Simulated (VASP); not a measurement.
# LaAg (P4/mmm) in VASP: a series of runs

The runs below take LaAg through single point, with PBEsol.

All numbers are computed with VASP 6.6.1; they aren't measurements. Logs are shortened: lines on timing, memory, paths and dates and some standing lists are left out, and cuts for length are marked.

## 1. The cell of the first run

Symmetry: P4/mmm, No. 123, tetragonal system. The conventional cell has a = 3.685 Å, b = 3.685 Å, c = 3.760 Å, α = 90.00°, β = 90.00°, γ = 90.00°. La (site symmetry 4/mmm) has 8 Ag at 3.21 Å and 6 La at 3.68 to 3.76 Å within 4.2 Å. Ag (site symmetry 4/mmm) has 8 La at 3.21 Å and 6 Ag at 3.68 to 3.76 Å within 4.2 Å.

## 2. Single point, PBEsol (equal xx and yy strain of -2 %)

INCAR reads:

```
PREC = Accurate
ENCUT = 520
EDIFF = 1E-6
ISMEAR = -1
SIGMA = 0.08
LREAL = F
LASPH = T
NELM = 100
ALGO = Normal
ISIF = 2
LWAVE = F
LCHARG = F
GGA = PS
NBANDS = 18
```

KPOINTS reads:

```
regular mesh
0
Gamma
  9 9 9
```

POSCAR reads:

```
LaAg
1.0
    3.6848000000      0.0000000000      0.0000000000
    0.0000000000      3.6848000000      0.0000000000
    0.0000000000      0.0000000000      3.7600000000
La Ag
1 1
Direct
    0.5000000000      0.5000000000      0.5000000000
    0.0000000000      0.0000000000      0.0000000000
```

Potentials or basis: VASP PAW PBE potentials, release 64 (La, Ag).

Run with:

```bash
$ cat potpaw_PBE.64/La/POTCAR potpaw_PBE.64/Ag/POTCAR > POTCAR
$ mpirun -np 1 vasp_std > vasp.out
```

OUTCAR:

```text
PREC = Accurate
   ENCUT = 520
   EDIFF = 1E-6
   ISMEAR = -1
   LREAL = F
   LASPH = T
   NELM = 100
   ISIF = 2
   GGA = PS

 ion  position               nearest neighbor table
   1  0.500  0.500  0.500-   2 3.21   2 3.21   2 3.21   2 3.21   2 3.21   2 3.21   2 3.21   2 3.21

   2  0.000  0.000  0.000-   1 3.21   1 3.21   1 3.21   1 3.21   1 3.21   1 3.21   1 3.21   1 3.21

  LATTYP: Found a simple tetragonal cell.
 ALAT       =     3.6848000000
 C/A-ratio  =     1.0204081633

  Lattice vectors:

 A1 = (   3.6848000000,   0.0000000000,   0.0000000000)
 A2 = (   0.0000000000,   3.6848000000,   0.0000000000)
 A3 = (   0.0000000000,   0.0000000000,   3.7600000000)

Analysis of symmetry for initial positions (statically):
=====================================================================
 Subroutine PRICEL returns:
 Original cell was already a primitive cell.

 Routine SETGRP: Setting up the symmetry group for a
 simple tetragonal supercell.

 Subroutine GETGRP returns: Found 16 space group operations
 (whereof 16 operations were pure point group operations)
 out of a pool of 16 trial point group operations.

The static configuration has the point symmetry D_4h.

Analysis of symmetry for dynamics (positions and initial velocities):
=====================================================================
 Subroutine PRICEL returns:
 Original cell was already a primitive cell.

 Routine SETGRP: Setting up the symmetry group for a
 simple tetragonal supercell.

 Subroutine GETGRP returns: Found 16 space group operations
 (whereof 16 operations were pure point group operations)
 out of a pool of 16 trial point group operations.

The dynamic configuration has the point symmetry D_4h.

 Subroutine INISYM returns: Found 16 space group operations
 (whereof 16 operations are pure point group operations),
 and found     1 'primitive' translations

----------------------------------------------------------------------------------------

                                     Primitive cell

  volume of cell :      51.0523

  direct lattice vectors                    reciprocal lattice vectors
     3.684800000  0.000000000  0.000000000     0.271385150  0.000000000  0.000000000
     0.000000000  3.684800000  0.000000000     0.000000000  0.271385150  0.000000000
     0.000000000  0.000000000  3.760000000     0.000000000  0.000000000  0.265957447

  length of vectors
     3.684800000  3.684800000  3.760000000     0.271385150  0.271385150  0.265957447

[... 73 lines left out ...]
   ICHARG =      2    charge: 1-file 2-atom 10-const
   ISPIN  =      1    spin polarized calculation?
   LNONCOLLINEAR =      F non collinear calculations
   LSORBIT =      F    spin-orbit coupling
   LASPH  =      T    aspherical Exc in radial PAW
   ENCUT  =  520.0 eV  38.22 Ry    6.18 a.u.   6.85  6.85  6.99*2*pi/ulx,y,z
   NELM   =    100;   NELMIN=  2; NELMDL= -5     # of ELM steps
   EDIFF  = 0.1E-05   stopping-criterion for ELM
   LREAL  =      F    real-space projection
   EDIFFG = 0.1E-04   stopping-criterion for IOM
   NSW    =      0    number of steps for IOM
   IBRION =     -1    ionic relax: 0-MD 1-quasi-New 2-CG
   NFREE  =      0    steps in history (QN), initial steepest desc. (CG)
   ISIF   =      2    stress and relaxation
   ISYM   =      2    0-nonsym 1-usesym 2-fastsym
   POTIM  = 0.5000    time-step for ionic-motion
   TEBEG  =    0.0;   TEEND  =   0.0 temperature during run
   PSTRESS=    0.0 pullay stress
   NELECT =      22.0000    total number of electrons
   NUPDOWN=      -1.0000    fix difference up-down
   EMIN   =  10.00;   EMAX   =-10.00  energy-range for DOS
   EFERMI =   0.00;   METHOD = LEGACY
   ISMEAR =    -1;   SIGMA  =   0.08  broadening in eV -4-tet -1-fermi 0-gaus
   EFERMI_NEDOS =   21; number of points for ismear=-14 and -15
   IALGO  =     38    algorithm
   IMIX   =      4    mixing-type and parameters
     AMIX     =   0.40;   BMIX     =  1.00
     AMIX_MAG =   1.60;   BMIX_MAG =  1.00
  volume/ion in A,a.u.               =      25.53       172.26
  Fermi-wavevector in a.u.,A,eV,Ry     =   1.236547  2.336734 20.803955  1.529048
  Thomas-Fermi vector in A             =   2.371151
   LORBIT       =      0    0 simple, 1 ext, 2 COOP (PROOUT), +10 PAW based schemes
   GGA     = PS    functional components
   LHFCALC =     F    Hartree Fock is set to
   AEXX    =    0.0000 exact exchange contribution
   IVDW    =     0    specifies the selected vdW correction
   LEPSILON=     F    determine dielectric tensor
   LRPA    =     F    only Hartree local field effects (RPA)
 non-spin polarized calculation
  energy-cutoff  :      520.00
  volume of cell :       51.05
 maximum number of plane-waves:      1388
 NGX is ok and might be reduce to    28
   NGX = 13   NGY = 13   NGZ = 13

 number of electron      22.0000000 magnetization

 Free energy of the ion-electron system (eV)
  ---------------------------------------------------
  ext. energy  EPLUGINS =         0.00000000
  ---------------------------------------------------
  free energy    TOTEN  =        -9.11709755 eV

  energy without entropy =       -9.07826333  energy(sigma->0) =       -9.09768044

 E-fermi :   8.7020     XC(G=0): -10.8487

 val. band max:        8.6990223510   @ k =   0.1111   0.0000   0.4444
 cond. band min:       8.7094450178   @ k =   0.0000   0.0000   0.2222
 fundamental gap:      0.0104226668
 Fermi energy:         8.7020346196

 k-point     1 :       0.0000    0.0000    0.0000
  band No.  band energies     occupation
      1     -24.2021      2.00000
      2      -7.5630      2.00000
      3      -7.4936      2.00000
      4      -7.4936      2.00000
      5       3.2018      2.00000
      6       3.2140      2.00000
[... 481 lines left out ...]
      5       3.5411      2.00000
      6       3.7321      2.00000
[... 10 lines left out ...]
     17      10.7117      0.00000
     18      10.7658      0.00000

 [... further k-points ...]
[... 5 lines left out ...]
  --------------------------------------------------------------------------------------
  -------------------------------------------------------------------------------------
  Total        0.6999867      0.6999867      0.5956914      0.0000000     -0.0000000      0.0000000
  in kB       21.9677046     21.9677046     18.6946027      0.0000000     -0.0000000      0.0000000
  external PRESSURE =      20.8766707 kB  Pullay stress =       0.0000000 kB

 VOLUME and BASIS-vectors are now :
 -----------------------------------------------------------------------------
  energy-cutoff  :      520.00
  volume of cell :       51.05
      direct lattice vectors                 reciprocal lattice vectors
     3.684800000  0.000000000  0.000000000     0.271385150  0.000000000  0.000000000
     0.000000000  3.684800000  0.000000000     0.000000000  0.271385150  0.000000000
     0.000000000  0.000000000  3.760000000     0.000000000  0.000000000  0.265957447

 POSITION                                       TOTAL-FORCE (eV/Angst)
 -----------------------------------------------------------------------------------
      1.84240      1.84240      1.88000         0.000000      0.000000      0.000000
      0.00000      0.00000      0.00000         0.000000      0.000000      0.000000
 -----------------------------------------------------------------------------------
    total drift:                               -0.000000      0.000000      0.000000

  FREE ENERGIE OF THE ION-ELECTRON SYSTEM (eV)
  ---------------------------------------------------
  free  energy   TOTEN  =        -9.1170975532 eV

  energy  without entropy=       -9.0782633283  energy(sigma->0) =       -9.09768044
```

Run time: 58 s. Hardware: 1 thread of Intel Xeon Platinum 8259CL at 2.50GHz (Skylake/Cascade Lake), shared host; peak memory 0.22 GiB.

What came out:

| Quantity | Value |
| --- | --- |
| Free energy | -9.1171 eV |
| Pressure | 2.1 GPa |
| Band gap on the k mesh | zero (bands 11 and 12 overlap by 2.24 eV) |

Caveat: the cell differs from its parent crystal (equal xx and yy strain of -2 %); the PAW data sets were made with another functional, which shifts forces and pressure a little; spin-orbit coupling is left out, which moves the levels of the heavy elements.

## 3. Single point, PBEsol (zz strain of -2 %)

INCAR reads:

```
SYSTEM = LaAg
PREC = Accurate
ENCUT = 520
EDIFF = 1E-6
ISMEAR = -1
SIGMA = 0.08
LREAL = .False.
LASPH = .True.
NELM = 80
ALGO = Normal
ISIF = 2
LWAVE = .False.
LCHARG = .False.
GGA = PS
NBANDS = 18
```

KPOINTS reads:

```
regular mesh
0
Gamma
  9 9 9
  0 0 0
```

POSCAR reads:

```
LaAg
1.0
    3.7600000000      0.0000000000      0.0000000000
    0.0000000000      3.7600000000      0.0000000000
    0.0000000000      0.0000000000      3.6848000000
La Ag
1 1
Direct
    0.5000000000      0.5000000000      0.5000000000
    0.0000000000      0.0000000000      0.0000000000
```

Potentials or basis: VASP PAW PBE potentials, release 64 (La, Ag).

Run with:

```bash
$ cat potpaw_PBE.64/La/POTCAR potpaw_PBE.64/Ag/POTCAR > POTCAR
$ mpirun -np 1 vasp_std > vasp.out
```

OUTCAR:

```text
SYSTEM = LaAg
   PREC = Accurate
   ENCUT = 520
   EDIFF = 1E-6
   ISMEAR = -1
   LREAL = .False.
   LASPH = .True.
   NELM = 80
   ISIF = 2
   GGA = PS

 ion  position               nearest neighbor table
   1  0.500  0.500  0.500-   2 3.23   2 3.23   2 3.23   2 3.23   2 3.23   2 3.23   2 3.23   2 3.23

   2  0.000  0.000  0.000-   1 3.23   1 3.23   1 3.23   1 3.23   1 3.23   1 3.23   1 3.23   1 3.23

  LATTYP: Found a simple tetragonal cell.
 ALAT       =     3.7600000000
 C/A-ratio  =     0.9800000000

  Lattice vectors:

 A1 = (   3.7600000000,   0.0000000000,   0.0000000000)
 A2 = (   0.0000000000,   3.7600000000,   0.0000000000)
 A3 = (   0.0000000000,   0.0000000000,   3.6848000000)

Analysis of symmetry for initial positions (statically):
=====================================================================
 Subroutine PRICEL returns:
 Original cell was already a primitive cell.

 Routine SETGRP: Setting up the symmetry group for a
 simple tetragonal supercell.

 Subroutine GETGRP returns: Found 16 space group operations
 (whereof 16 operations were pure point group operations)
[... 156 lines left out ...]
 Free energy of the ion-electron system (eV)
  ---------------------------------------------------
  ext. energy  EPLUGINS =         0.00000000
  ---------------------------------------------------
  free energy    TOTEN  =        -9.12684732 eV

  energy without entropy =       -9.08829753  energy(sigma->0) =       -9.10757242

 E-fermi :   8.4753     XC(G=0): -10.7506

 val. band max:        8.4737192284   @ k =   0.0000   0.0000   0.3333
 cond. band min:       8.4832356142   @ k =   0.2222   0.2222   0.0000
 fundamental gap:      0.0095163858
 Fermi energy:         8.4752735123

 k-point     1 :       0.0000    0.0000    0.0000
  band No.  band energies     occupation
      1     -24.4721      2.00000
      2      -7.8224      2.00000
      3      -7.8224      2.00000
      4      -7.7540      2.00000
      5       3.0652      2.00000
      6       3.0715      2.00000
[... 481 lines left out ...]
      5       3.3820      2.00000
      6       3.5769      2.00000
[... 10 lines left out ...]
     17      10.4407      0.00000
     18      10.4689      0.00000

 [... further k-points ...]
[... 5 lines left out ...]
  --------------------------------------------------------------------------------------
  -------------------------------------------------------------------------------------
  Total        0.2160502      0.2160502      0.3286954      0.0000000      0.0000000      0.0000000
  in kB        6.6447054      6.6447054     10.1091489      0.0000000      0.0000000      0.0000000
  external PRESSURE =       7.7995199 kB  Pullay stress =       0.0000000 kB

 VOLUME and BASIS-vectors are now :
 -----------------------------------------------------------------------------
  energy-cutoff  :      520.00
  volume of cell :       52.09
      direct lattice vectors                 reciprocal lattice vectors
     3.760000000  0.000000000  0.000000000     0.265957447  0.000000000  0.000000000
     0.000000000  3.760000000  0.000000000     0.000000000  0.265957447  0.000000000
     0.000000000  0.000000000  3.684800000     0.000000000  0.000000000  0.271385150

 POSITION                                       TOTAL-FORCE (eV/Angst)
 -----------------------------------------------------------------------------------
      1.88000      1.88000      1.84240         0.000000      0.000000      0.000000
      0.00000      0.00000      0.00000         0.000000      0.000000      0.000000
 -----------------------------------------------------------------------------------
    total drift:                               -0.000000      0.000000      0.000000

  FREE ENERGIE OF THE ION-ELECTRON SYSTEM (eV)
  ---------------------------------------------------
  free  energy   TOTEN  =        -9.1268473178 eV

  energy  without entropy=       -9.0882975295  energy(sigma->0) =       -9.10757242
```

OSZICAR:

```text
N       E                     dE             d eps       ncg     rms          rms(c)
DAV:   1     0.169230488007E+03    0.16923E+03   -0.91536E+03  2892   0.180E+03
DAV:   2     0.128203972484E+02   -0.15641E+03   -0.14571E+03  3206   0.251E+02
DAV:   3    -0.864677940090E+01   -0.21467E+02   -0.20073E+02  3814   0.118E+02
DAV:   4    -0.101450884501E+02   -0.14983E+01   -0.14609E+01  4982   0.277E+01
DAV:   5    -0.101899123754E+02   -0.44824E-01   -0.44750E-01  3802   0.389E+00    0.721E+00
DAV:   6    -0.932336706393E+01    0.86655E+00   -0.12031E+01  4482   0.269E+01    0.456E+00
DAV:   7    -0.915138748049E+01    0.17198E+00   -0.11386E+00  4324   0.837E+00    0.141E+00
DAV:   8    -0.913235331914E+01    0.19034E-01   -0.16879E-01  4758   0.278E+00    0.561E-01
DAV:   9    -0.912702615492E+01    0.53272E-02   -0.21068E-02  4308   0.117E+00    0.138E-01
DAV:  10    -0.912682506259E+01    0.20109E-03   -0.17328E-03  4876   0.341E-01    0.224E-02
DAV:  11    -0.912683648756E+01   -0.11425E-04   -0.78855E-05  4638   0.532E-02    0.182E-02
DAV:  12    -0.912684796480E+01   -0.11477E-04   -0.63369E-05  4268   0.624E-02    0.134E-02
DAV:  13    -0.912684674544E+01    0.12194E-05   -0.15086E-05  4888   0.311E-02    0.401E-03
DAV:  14    -0.912684731779E+01   -0.57235E-06   -0.50537E-06  4392   0.150E-02
   1 F= -.91268473E+01 E0= -.91075724E+01  d E =-.385498E-01
```

It took 55 s on 1 thread of Intel Xeon Platinum 8259CL at 2.50GHz (Skylake/Cascade Lake), shared host; peak memory 0.23 GiB.

Results:

| Property | Result |
| --- | --- |
| Free energy | -9.1268 eV |
| Pressure | 0.8 GPa |
| Band gap on the k mesh | zero (bands 11 and 12 overlap by 2.17 eV) |

Stress tensor (GPa, compression positive):
```
0.66 0.00 0.00
0.00 0.66 0.00
0.00 0.00 1.01
```

Caveat: the cell differs from its parent crystal (zz strain of -2 %); the PAW data sets were made with another functional, which shifts forces and pressure a little; spin-orbit coupling is left out, which moves the levels of the heavy elements.

## 4. Single point, PBEsol (equal xx and yy strain of -1 %)

INCAR reads:

```
PREC = Accurate ; ENCUT = 520
EDIFF = 1E-6 ; ISMEAR = -1
SIGMA = 0.08 ; LREAL = False
LASPH = True ; NELM = 100
ALGO = Normal ; ISIF = 2
LWAVE = False ; LCHARG = True
GGA = PS ; LELF = True
LVHAR = True ; NBANDS = 18
```

KPOINTS reads:

```
Automatic mesh
0
Gamma
  9 9 9
```

POSCAR reads:

```
LaAg
1.0
    3.7224000000      0.0000000000      0.0000000000
    0.0000000000      3.7224000000      0.0000000000
    0.0000000000      0.0000000000      3.7600000000
La Ag
1 1
Direct
    0.5000000000      0.5000000000      0.5000000000
    0.0000000000      0.0000000000      0.0000000000
```

Run with:

```bash
$ cat potpaw_PBE.64/La/POTCAR potpaw_PBE.64/Ag/POTCAR > POTCAR
$ mpirun -np 1 vasp_std > vasp.out
```

Wall time 56 s (1 thread of Intel Xeon Platinum 8259CL at 2.50GHz (Skylake/Cascade Lake), shared host); peak memory 0.23 GiB.

It converged, with:

```yaml
Free_energy: -9.1275 eV
Pressure: 0.8 GPa
Band_gap_on_the_k_mesh: zero (bands 11 and 12 overlap by 2.20 eV)
```

Stress tensor (GPa, compression positive):
```
0.84 0.00 0.00
0.00 0.84 0.00
0.00 0.00 0.66
```

Levels at points of the mesh, in eV from the Fermi level:
```
           k point  band 9  band 10  band 11  band 12  band 13  band 14
(0.00, 0.00, 0.00)   -4.72    -4.70     0.18     0.22     1.76     1.79
```

Caveat: the cell differs from its parent crystal (equal xx and yy strain of -1 %); the PAW data sets were made with another functional, which shifts forces and pressure a little; spin-orbit coupling is left out, which moves the levels of the heavy elements.

## 5. The runs side by side

```csv
cell,gap on the mesh (eV),pressure (GPa)
"a = 3.685, b = 3.685, c = 3.760 Å, 2 atoms",none,2.1
"a = 3.760, b = 3.760, c = 3.685 Å, 2 atoms",none,0.8
"a = 3.722, b = 3.722, c = 3.760 Å, 2 atoms",none,0.8
```

Alike in all rows: task single point; level PBEsol; potentials or basis VASP PAW PBE potentials, release 64 (La, Ag); no spin polarisation; k mesh 9 × 9 × 9; cutoff (eV) 520; smearing fermi-dirac 0.08 eV.

Caveats: the PAW data sets were made with another functional, which shifts forces and pressure a little; spin-orbit coupling is left out, which moves the levels of the heavy elements.

Total energies depend on the potentials used, so only differences within one code and one set of settings carry meaning.
